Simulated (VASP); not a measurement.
# Cd (R-3m) in VASP: single point with PBEsol

Aim: the single point of Cd with PBEsol.

Everything below comes from runs of VASP 6.6.1. Logs are shortened: lines on timing, memory, paths and dates and some standing lists are left out, and cuts for length are marked.

## 1. The structure

Symmetry: R-3m, No. 166, trigonal system. The conventional cell has a = 3.216 Å, b = 3.216 Å, c = 7.348 Å, α = 90.00°, β = 90.00°, γ = 120.00°. Cd (site symmetry -3m) has 12 Cd at 3.07 to 3.22 Å as nearest neighbours.

This isn't the form of Cd at room conditions, which is hcp.

## 2. Single point, PBEsol

Contents of INCAR:

```
  PREC = Accurate
  ENCUT = 520
  EDIFF = 1E-6
  ISMEAR = 0
  SIGMA = 0.1
  LREAL = False
  LASPH = True
  NELM = 100
  ALGO = Fast
  ISIF = 2
  LWAVE = False
  LCHARG = False
  GGA = PS
  NBANDS = 12
```

Contents of KPOINTS:

```
Automatic mesh
0
Gamma
  9 9 9
```

Contents of POSCAR:

```
Cd
1.0
    1.6080291515      0.9283960635      2.4492874100
   -1.6080291515      0.9283960635      2.4492874100
    0.0000000000     -1.8567921270      2.4492874100
Cd
1
Direct
    0.0000000000      0.0000000000      0.0000000000
```

Potentials or basis: VASP PAW PBE potentials, release 64 (Cd).

The run is started by

```sh
$ cat potpaw_PBE.64/Cd/POTCAR > POTCAR
$ mpirun -np 1 vasp_std > vasp.out
```

OUTCAR:

```text
PREC = Accurate
   ENCUT = 520
   EDIFF = 1E-6
   ISMEAR = 0
   LREAL = False
   LASPH = True
   NELM = 100
   ISIF = 2
   GGA = PS

 ion  position               nearest neighbor table
   1  0.000  0.000  0.000-

  LATTYP: Found a trigonal (rhomboedric) cell.
 ALAT       =     3.0735461310
 COS(alpha) =     0.4525576903

  Lattice vectors:

 A1 = (   1.6080291515,   0.9283960635,   2.4492874100)
 A2 = (  -1.6080291515,   0.9283960635,   2.4492874100)
 A3 = (   0.0000000000,  -1.8567921270,   2.4492874100)

Analysis of symmetry for initial positions (statically):
=====================================================================
 Subroutine PRICEL returns:
 Original cell was already a primitive cell.

 Routine SETGRP: Setting up the symmetry group for a
 trigonal (rhombohedral) supercell.

 Subroutine GETGRP returns: Found 12 space group operations
 (whereof 12 operations were pure point group operations)
 out of a pool of 12 trial point group operations.

The static configuration has the point symmetry D_3d.

Analysis of symmetry for dynamics (positions and initial velocities):
=====================================================================
 Subroutine PRICEL returns:
 Original cell was already a primitive cell.

 Routine SETGRP: Setting up the symmetry group for a
 trigonal (rhombohedral) supercell.

 Subroutine GETGRP returns: Found 12 space group operations
 (whereof 12 operations were pure point group operations)
 out of a pool of 12 trial point group operations.

The dynamic configuration has the point symmetry D_3d.

 Subroutine INISYM returns: Found 12 space group operations
 (whereof 12 operations are pure point group operations),
 and found     1 'primitive' translations

----------------------------------------------------------------------------------------

                                     Primitive cell

  volume of cell :      21.9391

  direct lattice vectors                    reciprocal lattice vectors
     1.608029152  0.928396064  2.449287410     0.310939637  0.179521083  0.136094005
    -1.608029152  0.928396064  2.449287410    -0.310939637  0.179521083  0.136094005
     0.000000000 -1.856792127  2.449287410     0.000000000 -0.359042166  0.136094005

  length of vectors
     3.073546131  3.073546131  3.073546131     0.383969862  0.383969862  0.383969862

  position of ions in fractional coordinates (direct lattice)
     0.000000000  0.000000000  0.000000000

  ion indices of the primitive-cell ions
   primitive index   ion index
                 1           1

----------------------------------------------------------------------------------------

 KPOINTS: Automatic mesh

Automatic generation of k-mesh.
 Grid dimensions read from file:
 generate k-points for:    9    9    9

 Generating k-lattice:

  Cartesian coordinates                     Fractional coordinates (reciprocal lattice)
     0.034548849  0.019946787  0.015121556     0.111111111  0.000000000  0.000000000
    -0.034548849  0.019946787  0.015121556     0.000000000  0.111111111  0.000000000
     0.000000000 -0.039893574  0.015121556     0.000000000  0.000000000  0.111111111

  Length of vectors
     0.042663318  0.042663318  0.042663318

  Shift w.r.t. Gamma in fractional coordinates (k-lattice)
     0.000000000  0.000000000  0.000000000

 Subroutine IBZKPT returns following result:
 ===========================================

 Found     85 irreducible k-points:

 Following reciprocal coordinates:
            Coordinates               Weight
  0.000000  0.000000  0.000000      1.000000
  0.111111 -0.000000  0.000000      6.000000
  0.222222 -0.000000  0.000000      6.000000
  0.333333 -0.000000  0.000000      6.000000
  0.444444 -0.000000  0.000000      6.000000
  0.111111  0.111111  0.000000      6.000000
[... 16 lines left out ...]
 -0.333333  0.333333  0.000000      6.000000
  0.444444  0.444444  0.000000      6.000000
 [... further k-points ...]
   k-points           NKPTS =     85   k-points in BZ     NKDIM =     85   number of bands    NBANDS=     12
   number of dos      NEDOS =    301   number of ions     NIONS =      1
   total plane-waves  NPLWV =  13824
   dimension x,y,z NGX =    24 NGY =   24 NGZ =   24
   dimension x,y,z NGXF=    48 NGYF=   48 NGZF=   48
   ions per type =               1
   NGX,Y,Z   is equivalent  to a cutoff of  12.98, 12.98, 12.98 a.u.
   NGXF,Y,Z  is equivalent  to a cutoff of  25.96, 25.96, 25.96 a.u.
 SYSTEM =  unknown system
   PREC   = accura    normal or accurate (medium, high low for compatibility)
   ISTART =      0    job   : 0-new  1-cont  2-samecut
   ICHARG =      2    charge: 1-file 2-atom 10-const
   ISPIN  =      1    spin polarized calculation?
   LNONCOLLINEAR =      F non collinear calculations
   LSORBIT =      F    spin-orbit coupling
   LASPH  =      T    aspherical Exc in radial PAW
   ENCUT  =  520.0 eV  38.22 Ry    6.18 a.u.   5.71  5.71  5.71*2*pi/ulx,y,z
   NELM   =    100;   NELMIN=  2; NELMDL= -5     # of ELM steps
   EDIFF  = 0.1E-05   stopping-criterion for ELM
   LREAL  =      F    real-space projection
   EDIFFG = 0.1E-04   stopping-criterion for IOM
   NSW    =      0    number of steps for IOM
   IBRION =     -1    ionic relax: 0-MD 1-quasi-New 2-CG
   NFREE  =      0    steps in history (QN), initial steepest desc. (CG)
   ISIF   =      2    stress and relaxation
   ISYM   =      2    0-nonsym 1-usesym 2-fastsym
   POTIM  = 0.5000    time-step for ionic-motion
   TEBEG  =    0.0;   TEEND  =   0.0 temperature during run
   PSTRESS=    0.0 pullay stress
   NELECT =      12.0000    total number of electrons
   NUPDOWN=      -1.0000    fix difference up-down
   EMIN   =  10.00;   EMAX   =-10.00  energy-range for DOS
   EFERMI =   0.00;   METHOD = LEGACY
   ISMEAR =     0;   SIGMA  =   0.10  broadening in eV -4-tet -1-fermi 0-gaus
   EFERMI_NEDOS =   21; number of points for ismear=-14 and -15
   IALGO  =     68    algorithm
   IMIX   =      4    mixing-type and parameters
     AMIX     =   0.40;   BMIX     =  1.00
     AMIX_MAG =   1.60;   BMIX_MAG =  1.00
  volume/ion in A,a.u.               =      21.94       148.05
  Fermi-wavevector in a.u.,A,eV,Ry     =   1.338842  2.530044 24.388398  1.792497
  Thomas-Fermi vector in A             =   2.467280
   LORBIT       =      0    0 simple, 1 ext, 2 COOP (PROOUT), +10 PAW based schemes
   GGA     = PS    functional components
   LHFCALC =     F    Hartree Fock is set to
   AEXX    =    0.0000 exact exchange contribution
   IVDW    =     0    specifies the selected vdW correction
   LEPSILON=     F    determine dielectric tensor
   LRPA    =     F    only Hartree local field effects (RPA)
 non-spin polarized calculation
 RMM-DIIS sequential band-by-band and
 Gauss-broadening in eV      SIGMA  =   0.10
  energy-cutoff  :      520.00
  volume of cell :       21.94
 maximum number of plane-waves:       604
   NGX = 11   NGY = 11   NGZ = 11

 number of electron      11.9999997 magnetization

 Free energy of the ion-electron system (eV)
  ---------------------------------------------------
  ext. energy  EPLUGINS =         0.00000000
  ---------------------------------------------------
  free energy    TOTEN  =        -1.18017783 eV

  energy without entropy =       -1.17911302  energy(sigma->0) =       -1.17964542

 E-fermi :   2.6473     XC(G=0): -11.1322

 val. band max:        2.5956362314   @ k =  -0.3333   0.2222   0.2222
 cond. band min:       2.7467300440   @ k =  -0.3333   0.4444   0.3333
 fundamental gap:      0.1510938126
 Fermi energy:         2.6473473344

 k-point     1 :       0.0000    0.0000    0.0000
  band No.  band energies     occupation
      1      -6.5340      2.00000
      2      -6.5340      2.00000
      3      -6.3358      2.00000
      4      -6.1296      2.00000
      5      -5.9664      2.00000
      6      -5.9664      2.00000
      7      16.0913      0.00000
      8      16.7304      0.00000
      9      16.7304      0.00000
     10      19.5716      0.00000
     11      20.2413      0.00000
     12      20.2413      0.00000

 k-point     2 :       0.1111   -0.0000    0.0000
  band No.  band energies     occupation
      1      -6.5582      2.00000
      2      -6.5061      2.00000
      3      -6.2842      2.00000
      4      -5.9742      2.00000
      5      -5.9707      2.00000
      6      -5.8164      2.00000
      7      13.5252      0.00000
      8      16.2362      0.00000
      9      16.4266      0.00000
     10      18.9813      0.00000
     11      20.9041      0.00000
     12      20.9378      0.00000

 k-point     3 :       0.2222   -0.0000    0.0000
  band No.  band energies     occupation
      1      -6.6854      2.00000
      2      -6.4779      2.00000
      3      -6.2175      2.00000
      4      -5.9344      2.00000
      5      -5.9152      2.00000
      6      -4.8096      2.00000
      7       9.4068      0.00000
      8      15.8755      0.00000
      9      15.9963      0.00000
     10      18.1022      0.00000
     11      20.7223      0.00000
     12      21.0451      0.00000
[... 286 lines left out ...]
 k-point    23 :      -0.3333    0.3333    0.0000
  band No.  band energies     occupation
      1      -6.8448      2.00000
      2      -6.4246      2.00000
      3      -6.1476      2.00000
      4      -5.9124      2.00000
      5      -5.7247      2.00000
      6       1.5448      2.00000
      7       4.3588      0.00000
      8       5.3525      0.00000
      9      12.4717      0.00000
     10      15.1210      0.00000
     11      22.3373      0.00000
     12      24.2726      0.00000

 k-point    24 :       0.4444    0.4444    0.0000
  band No.  band energies     occupation
      1      -7.0780      2.00000
      2      -6.9728      2.00000
      3      -5.6758      2.00000
      4      -5.5563      2.00000
      5      -5.5161      2.00000
      6       0.7781      2.00000
      7       5.1992      0.00000
      8       8.7832      0.00000
      9      10.2943      0.00000
     10      12.9727      0.00000
     11      14.4914      0.00000
     12      28.8671      0.00000

 [... further k-points ...]
[... 5 lines left out ...]
  --------------------------------------------------------------------------------------
  -------------------------------------------------------------------------------------
  Total       -0.2036040     -0.2036040     -0.2708011      0.0000000     -0.0000000      0.0000000
  in kB      -14.8688911    -14.8688911    -19.7761968      0.0000000     -0.0000000      0.0000000
  external PRESSURE =     -16.5046597 kB  Pullay stress =       0.0000000 kB

 VOLUME and BASIS-vectors are now :
 -----------------------------------------------------------------------------
  energy-cutoff  :      520.00
  volume of cell :       21.94
      direct lattice vectors                 reciprocal lattice vectors
     1.608029152  0.928396064  2.449287410     0.310939637  0.179521083  0.136094005
    -1.608029152  0.928396064  2.449287410    -0.310939637  0.179521083  0.136094005
     0.000000000 -1.856792127  2.449287410     0.000000000 -0.359042166  0.136094005

 POSITION                                       TOTAL-FORCE (eV/Angst)
 -----------------------------------------------------------------------------------
      0.00000      0.00000      0.00000         0.000000      0.000000      0.000000
 -----------------------------------------------------------------------------------
    total drift:                                0.000000     -0.000000      0.000000

  FREE ENERGIE OF THE ION-ELECTRON SYSTEM (eV)
  ---------------------------------------------------
  free  energy   TOTEN  =        -1.1801778292 eV

  energy  without entropy=       -1.1791130160  energy(sigma->0) =       -1.17964542
```

It took 13 s on 1 thread of Intel Xeon Platinum 8488C (Sapphire Rapids), shared host; peak memory 0.15 GiB.

Results:

```yaml
Free_energy: -1.1802 eV
Pressure: -1.7 GPa
Band_gap_on_the_k_mesh: none (metal or under the smearing width)
```

Stress tensor (GPa, compression positive):
```
-1.49  0.00  0.00
 0.00 -1.49  0.00
 0.00  0.00 -1.98
```

Caveat: the PAW data sets were made with another functional, which shifts forces and pressure a little.
